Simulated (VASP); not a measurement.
# GdMg (Pm-3m) in VASP: a series of runs

The runs below take GdMg through single point, with r2SCAN.

Everything below comes from runs of VASP 6.6.1. Logs are shortened: lines on timing, memory, paths and dates and some standing lists are left out, and cuts for length are marked.

## 1. The cell of the first run

It takes space group Pm-3m (No. 221, cubic). The conventional cell has a = 3.833 Å, b = 3.833 Å, c = 3.833 Å, α = 90.00°, β = 90.00°, γ = 90.00°. Within 4.4 Å of Mg (site symmetry m-3m) lie 8 Gd at 3.32 Å and 6 Mg at 3.83 Å. Within 4.4 Å of Gd (site symmetry m-3m) lie 8 Mg at 3.32 Å and 6 Gd at 3.83 Å.

## 2. Single point, r2SCAN, collinear spin, ferromagnetic start

Input file POSCAR:

```
GdMg
1.0
    7.6659065800      0.0000000000      0.0000000000
    0.0000000000      3.8329532900      0.0000000000
    0.0000000000      0.0000000000      3.8329532900
Mg Gd
2 2
Direct
    0.2500000000      0.5000000000      0.5000000000
    0.7500000000      0.5000000000      0.5000000000
    0.0000000000      0.0000000000      0.0000000000
    0.5000000000      0.0000000000      0.0000000000
```

Input file INCAR.step1:

```
SYSTEM = GdMg
  PREC = Accurate
  ENCUT = 520
  ISMEAR = -1
  SIGMA = 0.1
  LREAL = .FALSE.
  LASPH = .TRUE.
  NELM = 150
  ISPIN = 2
  MAGMOM = 0.03 0.03 8.14 8.14
  LMAXMIX = 6
  NBANDS = 32
  GGA = PE
  ALGO = Normal
  EDIFF = 1E-4
  LWAVE = .TRUE.
  LCHARG = .FALSE.
```

Input file INCAR.step2:

```
SYSTEM = GdMg
  PREC = Accurate
  ENCUT = 520
  EDIFF = 1E-7
  ISMEAR = -1
  SIGMA = 0.1
  LREAL = .FALSE.
  LASPH = .TRUE.
  NELM = 150
  ALGO = Normal
  ISIF = 2
  LWAVE = .FALSE.
  LCHARG = .TRUE.
  ISPIN = 2
  MAGMOM = 0.03 0.03 8.14 8.14
  LORBIT = 11
  LMAXMIX = 6
  METAGGA = R2SCAN
  LMIXTAU = .TRUE.
  LELF = .TRUE.
  LVHAR = .TRUE.
  NBANDS = 32
  ISTART = 1
```

Input file KPOINTS:

```
Automatic mesh
0
G
  3 6 6
  0 0 0
```

Potentials or basis: VASP PAW PBE potentials, release 64 (Mg, Gd).

Command:

```sh
cat potpaw_PBE.64/Mg/POTCAR potpaw_PBE.64/Gd/POTCAR > POTCAR
cp INCAR.step1 INCAR
mpirun -np 1 vasp_std > vasp.out
cp INCAR.step2 INCAR
mpirun -np 1 vasp_std > vasp.out
```

OUTCAR:

```text
SYSTEM = GdMg
   PREC = Accurate
   ENCUT = 520
   EDIFF = 1E-7
   ISMEAR = -1
   LREAL = .FALSE.
   LASPH = .TRUE.
   NELM = 150
   ISIF = 2
   ISPIN = 2
   LORBIT = 11
   METAGGA = R2SCAN
   ISTART = 1

 ion  position               nearest neighbor table
   1  0.250  0.500  0.500-   3 3.32   4 3.32   3 3.32   4 3.32   3 3.32   4 3.32   3 3.32   4 3.32

   2  0.750  0.500  0.500-   3 3.32   4 3.32   3 3.32   4 3.32   3 3.32   4 3.32   3 3.32   4 3.32

   3  0.000  0.000  0.000-   1 3.32   2 3.32   1 3.32   2 3.32   1 3.32   2 3.32   1 3.32   2 3.32

   4  0.500  0.000  0.000-   1 3.32   2 3.32   1 3.32   2 3.32   1 3.32   2 3.32   1 3.32   2 3.32

  LATTYP: Found a simple tetragonal cell.
 ALAT       =     3.8329532900
 C/A-ratio  =     2.0000000000

  Lattice vectors:

 A1 = (   0.0000000000,   3.8329532900,   0.0000000000)
 A2 = (   0.0000000000,   0.0000000000,   3.8329532900)
 A3 = (   7.6659065800,   0.0000000000,   0.0000000000)

Analysis of symmetry for initial positions (statically):
=====================================================================
 Subroutine PRICEL returns following result:

  LATTYP: Found a simple cubic cell.
 ALAT       =     3.8329532900
[... 12 lines left out ...]
 Subroutine GETGRP returns: Found 16 space group operations
 (whereof 16 operations were pure point group operations)
 out of a pool of 16 trial point group operations.

The static configuration has the point symmetry D_4h.

Analysis of symmetry for dynamics (positions and initial velocities):
=====================================================================
 Subroutine PRICEL returns following result:

  LATTYP: Found a simple cubic cell.
 ALAT       =     3.8329532900
[... 12 lines left out ...]
 Subroutine GETGRP returns: Found 16 space group operations
 (whereof 16 operations were pure point group operations)
 out of a pool of 16 trial point group operations.

The dynamic configuration has the point symmetry D_4h.

Analysis of structural, dynamic, and magnetic symmetry:
=====================================================================
 Subroutine PRICEL returns following result:

  LATTYP: Found a simple cubic cell.
 ALAT       =     3.8329532900
[... 12 lines left out ...]
 Subroutine GETGRP returns: Found 16 space group operations
 (whereof 16 operations were pure point group operations)
 out of a pool of 16 trial point group operations.

The overall configuration has the point symmetry D_4h.

 Subroutine INISYM returns: Found 16 space group operations
 (whereof 16 operations are pure point group operations),
 and found     2 'primitive' translations

----------------------------------------------------------------------------------------

                                     Primitive cell

  volume of cell :      56.3120

  direct lattice vectors                    reciprocal lattice vectors
     3.832953290  0.000000000  0.000000000     0.260895431  0.000000000  0.000000000
     0.000000000  3.832953290  0.000000000     0.000000000  0.260895431  0.000000000
     0.000000000  0.000000000  3.832953290     0.000000000  0.000000000  0.260895431

  length of vectors
     3.832953290  3.832953290  3.832953290     0.260895431  0.260895431  0.260895431

  position of ions in fractional coordinates (direct lattice)
     0.500000000  0.500000000  0.500000000
     0.000000000  0.000000000  0.000000000

  ion indices of the primitive-cell ions
   primitive index   ion index
                 1           1
                 2           3

----------------------------------------------------------------------------------------

 KPOINTS: Automatic mesh

Automatic generation of k-mesh.
 Grid dimensions read from file:
 generate k-points for:    3    6    6

 Generating k-lattice:

  Cartesian coordinates                     Fractional coordinates (reciprocal lattice)
     0.043482572  0.000000000  0.000000000     0.333333333  0.000000000  0.000000000
     0.000000000  0.043482572  0.000000000     0.000000000  0.166666667  0.000000000
     0.000000000  0.000000000  0.043482572     0.000000000  0.000000000  0.166666667

  Length of vectors
     0.043482572  0.043482572  0.043482572

  Shift w.r.t. Gamma in fractional coordinates (k-lattice)
     0.000000000  0.000000000  0.000000000

 Subroutine IBZKPT returns following result:
 ===========================================

 Found     20 irreducible k-points:

 Following reciprocal coordinates:
            Coordinates               Weight
  0.000000  0.000000  0.000000      1.000000
  0.333333  0.000000  0.000000      2.000000
  0.000000  0.166667  0.000000      4.000000
  0.333333  0.166667  0.000000      8.000000
  0.000000  0.333333  0.000000      4.000000
  0.333333  0.333333  0.000000      8.000000
[... 12 lines left out ...]
  0.000000  0.500000  0.500000      1.000000
  0.333333  0.500000  0.500000      2.000000
   k-points           NKPTS =     20   k-points in BZ     NKDIM =     20   number of bands    NBANDS=     32
   number of dos      NEDOS =    301   number of ions     NIONS =      4
   total plane-waves  NPLWV =  54000
   dimension x,y,z NGX =    60 NGY =   30 NGZ =   30
   dimension x,y,z NGXF=   120 NGYF=   60 NGZF=   60
   ions per type =               2   2
   NGX,Y,Z   is equivalent  to a cutoff of  13.01, 13.01, 13.01 a.u.
   NGXF,Y,Z  is equivalent  to a cutoff of  26.02, 26.02, 26.02 a.u.
 SYSTEM =  GdMg
   PREC   = accura    normal or accurate (medium, high low for compatibility)
   ISTART =      1    job   : 0-new  1-cont  2-samecut
   ICHARG =      0    charge: 1-file 2-atom 10-const
   ISPIN  =      2    spin polarized calculation?
   LNONCOLLINEAR =      F non collinear calculations
   LSORBIT =      F    spin-orbit coupling
   LASPH  =      T    aspherical Exc in radial PAW
   ENCUT  =  520.0 eV  38.22 Ry    6.18 a.u.  14.25  7.13  7.13*2*pi/ulx,y,z
   NELM   =    150;   NELMIN=  2; NELMDL=  0     # of ELM steps
   EDIFF  = 0.1E-06   stopping-criterion for ELM
   LREAL  =      F    real-space projection
   EDIFFG = 0.1E-05   stopping-criterion for IOM
   NSW    =      0    number of steps for IOM
   IBRION =     -1    ionic relax: 0-MD 1-quasi-New 2-CG
   NFREE  =      0    steps in history (QN), initial steepest desc. (CG)
   ISIF   =      2    stress and relaxation
   ISYM   =      2    0-nonsym 1-usesym 2-fastsym
   POTIM  = 0.5000    time-step for ionic-motion
   TEBEG  =    0.0;   TEEND  =   0.0 temperature during run
   PSTRESS=    0.0 pullay stress
   NELECT =      40.0000    total number of electrons
   NUPDOWN=      -1.0000    fix difference up-down
   EMIN   =  10.00;   EMAX   =-10.00  energy-range for DOS
   EFERMI =   0.00;   METHOD = LEGACY
   ISMEAR =    -1;   SIGMA  =   0.10  broadening in eV -4-tet -1-fermi 0-gaus
   EFERMI_NEDOS =   21; number of points for ismear=-14 and -15
   IALGO  =     38    algorithm
   IMIX   =      4    mixing-type and parameters
     AMIX     =   0.40;   BMIX     =  1.00
     AMIX_MAG =   1.60;   BMIX_MAG =  1.00
  volume/ion in A,a.u.               =      28.16       190.01
  Fermi-wavevector in a.u.,A,eV,Ry     =   1.159359  2.190871 18.287774  1.344113
  Thomas-Fermi vector in A             =   2.295952
   LORBIT       =     11    0 simple, 1 ext, 2 COOP (PROOUT), +10 PAW based schemes
   METAGGA = R2SCAN    functional components
   LHFCALC =     F    Hartree Fock is set to
   AEXX    =    0.0000 exact exchange contribution
   IVDW    =     0    specifies the selected vdW correction
   LEPSILON=     F    determine dielectric tensor
   LRPA    =     F    only Hartree local field effects (RPA)
 spin polarized calculation
  energy-cutoff  :      520.00
  volume of cell :      112.62
 maximum number of plane-waves:      3084
 NGX is ok and might be reduce to    60
   NGX = 29   NGY = 15   NGZ = 15

 number of electron      39.9999996 magnetization      15.7240360

 Free energy of the ion-electron system (eV)
  ---------------------------------------------------
  ext. energy  EPLUGINS =         0.00000000
  ---------------------------------------------------
  free energy    TOTEN  =       -90.91682136 eV

  energy without entropy =      -90.83362214  energy(sigma->0) =      -90.87522175

 E-fermi :   2.6577     XC(G=0):  -9.9750

 val. band max:        2.6414337484   @ k =   0.0000   0.1667   0.0000
 cond. band min:       2.6977911124   @ k =   0.0000   0.3333   0.0000
 fundamental gap:      0.0563573640
 Fermi energy:         2.6577431074

 spin component 1

 k-point     1 :       0.0000    0.0000    0.0000
  band No.  band energies     occupation
      1     -44.6270      1.00000
      2     -44.6165      1.00000
      3     -21.4237      1.00000
      4     -21.1906      1.00000
      5     -21.1906      1.00000
      6     -21.1906      1.00000
[... 689 lines left out ...]
     31       5.0427      0.00000
     32       5.0427      0.00000
 Fermi energy:         2.6577431074

 spin component 2

 k-point     1 :       0.0000    0.0000    0.0000
  band No.  band energies     occupation
      1     -40.7108      1.00000
      2     -40.6981      1.00000
      3     -18.6782      1.00000
      4     -18.4060      1.00000
      5     -18.4060      1.00000
      6     -18.4060      1.00000
[... 689 lines left out ...]
     31       6.2353      0.00000
     32       6.2638      0.00000

------------------------ aborting loop because EDIFF is reached ----------------------------------------

  FORCE on cell =-STRESS in cart. coord.  units (eV):
  Direction    XX          YY          ZZ          XY          YZ          ZX
  --------------------------------------------------------------------------------------
  -------------------------------------------------------------------------------------
  Total       -0.0618872     -0.0618102     -0.0618102      0.0000000      0.0000000     -0.0000000
  in kB       -0.8804012     -0.8793065     -0.8793065      0.0000000      0.0000000     -0.0000000
  external PRESSURE =      -0.8796714 kB  Pullay stress =       0.0000000 kB

 VOLUME and BASIS-vectors are now :
 -----------------------------------------------------------------------------
  energy-cutoff  :      520.00
  volume of cell :      112.62
      direct lattice vectors                 reciprocal lattice vectors
     7.665906580  0.000000000  0.000000000     0.130447715  0.000000000  0.000000000
     0.000000000  3.832953290  0.000000000     0.000000000  0.260895431  0.000000000
     0.000000000  0.000000000  3.832953290     0.000000000  0.000000000  0.260895431

 POSITION                                       TOTAL-FORCE (eV/Angst)
 -----------------------------------------------------------------------------------
      1.91648      1.91648      1.91648         0.000000      0.000000      0.000000
      5.74943      1.91648      1.91648         0.000000      0.000000      0.000000
      0.00000      0.00000      0.00000         0.000000      0.000000      0.000000
      3.83295      0.00000      0.00000         0.000000     -0.000000     -0.000000
 -----------------------------------------------------------------------------------
    total drift:                                0.000000      0.000000     -0.000000

  FREE ENERGIE OF THE ION-ELECTRON SYSTEM (eV)
  ---------------------------------------------------
  free  energy   TOTEN  =       -90.9168213619 eV

  energy  without entropy=      -90.8336221423  energy(sigma->0) =      -90.87522175

 total charge

# of ion       s       p       d       f       tot
--------------------------------------------------
    1        0.224   0.135   0.009   0.000   0.367
    2        0.224   0.135   0.009   0.000   0.367
    3        2.056   5.614   0.562   6.939  15.171
    4        2.056   5.614   0.562   6.939  15.171
--------------------------------------------------
tot          4.560  11.497   1.143  13.878  31.077

 magnetization (x)

# of ion       s       p       d       f       tot
--------------------------------------------------
    1       -0.018   0.007   0.003   0.000  -0.008
    2       -0.018   0.007   0.003   0.000  -0.008
    3        0.001  -0.114   0.256   6.889   7.031
    4        0.001  -0.114   0.256   6.889   7.031
--------------------------------------------------
tot         -0.035  -0.213   0.518  13.777  14.046
```

Wall time 7 min (1 thread of Intel Xeon 6975P-C (Granite Rapids), shared host); peak memory 0.37 GiB.

Results:

```yaml
Free_energy: -90.9168 eV
Pressure: -0.1 GPa
Net_moment: 15.72 μB per cell
Site_moments: Mg -0.01; Gd +7.03 μB
Valence_electrons_inside_the_program's_atomic_spheres: Mg 0.37; Gd 15.17
```

Caveat: the PAW data sets were made with another functional, which shifts forces and pressure a little; spin-orbit coupling is left out, which moves the levels of the heavy elements; semilocal functionals describe open f shells poorly, which spoils levels, moments and volumes.

## 3. Single point, r2SCAN, collinear spin, antiferromagnetic start

POSCAR is that of step 2.

Input file INCAR.step1:

```
PREC = Accurate
ENCUT = 520
ISMEAR = -1
SIGMA = 0.1
LREAL = F
LASPH = T
NELM = 150
ISPIN = 2
MAGMOM = 0 0 7 -7
LMAXMIX = 6
NBANDS = 32
GGA = PE
ALGO = Normal
EDIFF = 1E-4
LWAVE = T
LCHARG = F
```

Input file INCAR.step2:

```
PREC = Accurate
ENCUT = 520
EDIFF = 1E-6
ISMEAR = -1
SIGMA = 0.1
LREAL = F
LASPH = T
NELM = 150
ALGO = Normal
ISIF = 2
LWAVE = F
LCHARG = F
ISPIN = 2
MAGMOM = 0 0 7 -7
LORBIT = 11
LMAXMIX = 6
METAGGA = R2SCAN
LMIXTAU = T
NBANDS = 32
ISTART = 1
```

Input file KPOINTS:

```
regular mesh
0
Gamma
  3 6 6
```

Potentials or basis: VASP PAW PBE potentials, release 64 (Mg, Gd).

Command:

```sh
cat potpaw_PBE.64/Mg/POTCAR potpaw_PBE.64/Gd/POTCAR > POTCAR
cp INCAR.step1 INCAR
mpirun -np 1 vasp_std > vasp.out
cp INCAR.step2 INCAR
mpirun -np 1 vasp_std > vasp.out
```

Run time: 7.1 min. Hardware: 1 thread of Intel Xeon 6975P-C (Granite Rapids), shared host; peak memory 0.37 GiB.

It converged, with:

```
Free energy                                           : -90.9060 eV
Pressure                                              : -0.2 GPa
Band gap on the k mesh                                : zero (filled and empty bands overlap)
Net moment                                            : 0.00 μB per cell
Site moments                                          : Mg +0.00; Gd +7.02, -7.02 μB
Valence electrons inside the program's atomic spheres : Mg 0.37; Gd 15.17
```

Stress tensor (GPa, compression positive):
```
 0.32  0.00  0.00
 0.00 -0.42  0.00
 0.00  0.00 -0.42
```

Levels at points of the mesh, in eV from the Fermi level:
Spin up:
```
           k point  band 18  band 19  band 20  band 21  band 22  band 23
(0.00, 0.00, 0.00)    -2.73    -0.74    -0.22     1.37     1.37     1.42
(0.00, 0.50, 0.00)    -2.74    -0.42     0.09     0.12     1.00     1.42
(0.00, 0.50, 0.50)    -1.41    -1.32    -0.37     0.03     0.03     1.04
```
Spin down:
| k point | band 17 | band 18 | band 19 | band 20 | band 21 | band 22 | band 23 | band 24 |
| --- | --- | --- | --- | --- | --- | --- | --- | --- |
| (0.00, 0.00, 0.00) | -2.97 | -2.73 | -0.74 | -0.22 | 1.37 | 1.37 | 1.42 | 1.42 |
| (0.00, 0.50, 0.00) | -2.74 | -2.74 | -0.42 | 0.09 | 0.12 | 1.00 | 1.42 | 1.42 |
| (0.00, 0.50, 0.50) | -1.41 | -1.41 | -1.32 | -0.37 | 0.03 | 0.03 | 1.04 | 1.45 |

Caveat: the antiferromagnetic order is the one typed at the start, and another may lie lower; the PAW data sets were made with another functional, which shifts forces and pressure a little; spin-orbit coupling is left out, which moves the levels of the heavy elements; semilocal functionals describe open f shells poorly, which spoils levels, moments and volumes. The state reached can hang on the start; a lower one may exist.

The gap in the log of VASP goes by the Fermi energy; the results here count the filled bands.